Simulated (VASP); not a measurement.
A run of VASP 6.6.1 is set up as follows.

The input INCAR:

```
PREC = Accurate
ENCUT = 520
EDIFF = 1E-7
ISMEAR = -1
SIGMA = 0.05
LREAL = False
LASPH = True
NELM = 80
ALGO = Normal
ISIF = 2
LWAVE = False
LCHARG = False
LDIPOL = True
IDIPOL = 3
DIPOL = 0.5 0.5 0.500
GGA = PE
NBANDS = 71
```

Contents of KPOINTS:

```
regular mesh
0
Gamma
  10 6 1
```

Contents of POSCAR:

```
MoPt
1.0
    2.7337349800      0.0000000000      0.0000000000
    0.0000000000      4.9584025000      0.0000000000
    0.0000000000      0.0000000000     23.9532298600
Mo Pt
5 5
Direct
    0.0000000000      0.8382496300      0.3131101753
    0.0000000000      0.1617503700      0.4065550876
    0.0000000000      0.8382496300      0.5000000000
    0.0000000000      0.1617503700      0.5934449124
    0.0000000000      0.8382496300      0.6868898247
    0.5000000000      0.3372710500      0.3131101753
    0.5000000000      0.6627289500      0.4065550876
    0.5000000000      0.3372710500      0.5000000000
    0.5000000000      0.6627289500      0.5934449124
    0.5000000000      0.3372710500      0.6868898247
```

Potentials or basis: VASP PAW PBE potentials, release 64 (Mo_sv, Pt).

Launch:

```sh
$ cat potpaw_PBE.64/Mo_sv/POTCAR potpaw_PBE.64/Pt/POTCAR > POTCAR
$ mpirun -np 1 vasp_std > vasp.out
```

Q: Estimate the largest force.

A: 0.983 eV/Å.

Q: Estimate the band gap on the k mesh.

A: None (metal or under the smearing width).

Forces on the atoms (eV/Å):
```
Mo   0.000  0.498  0.579
Mo   0.000 -0.059 -0.981
Mo   0.000 -0.110  0.000
Mo   0.000 -0.059  0.981
Mo   0.000  0.498 -0.579
Pt   0.000 -0.616  0.166
Pt   0.000  0.181 -0.204
Pt   0.000  0.101  0.000
Pt   0.000  0.181  0.204
Pt   0.000 -0.616 -0.166
```

The run has no spin-orbit coupling, so splittings on Pt are missing.

The PBE single point behind this (10 atoms in its input) took 11 min on one MPI rank of Intel Xeon 6975P-C (Granite Rapids). The host was shared with other jobs.
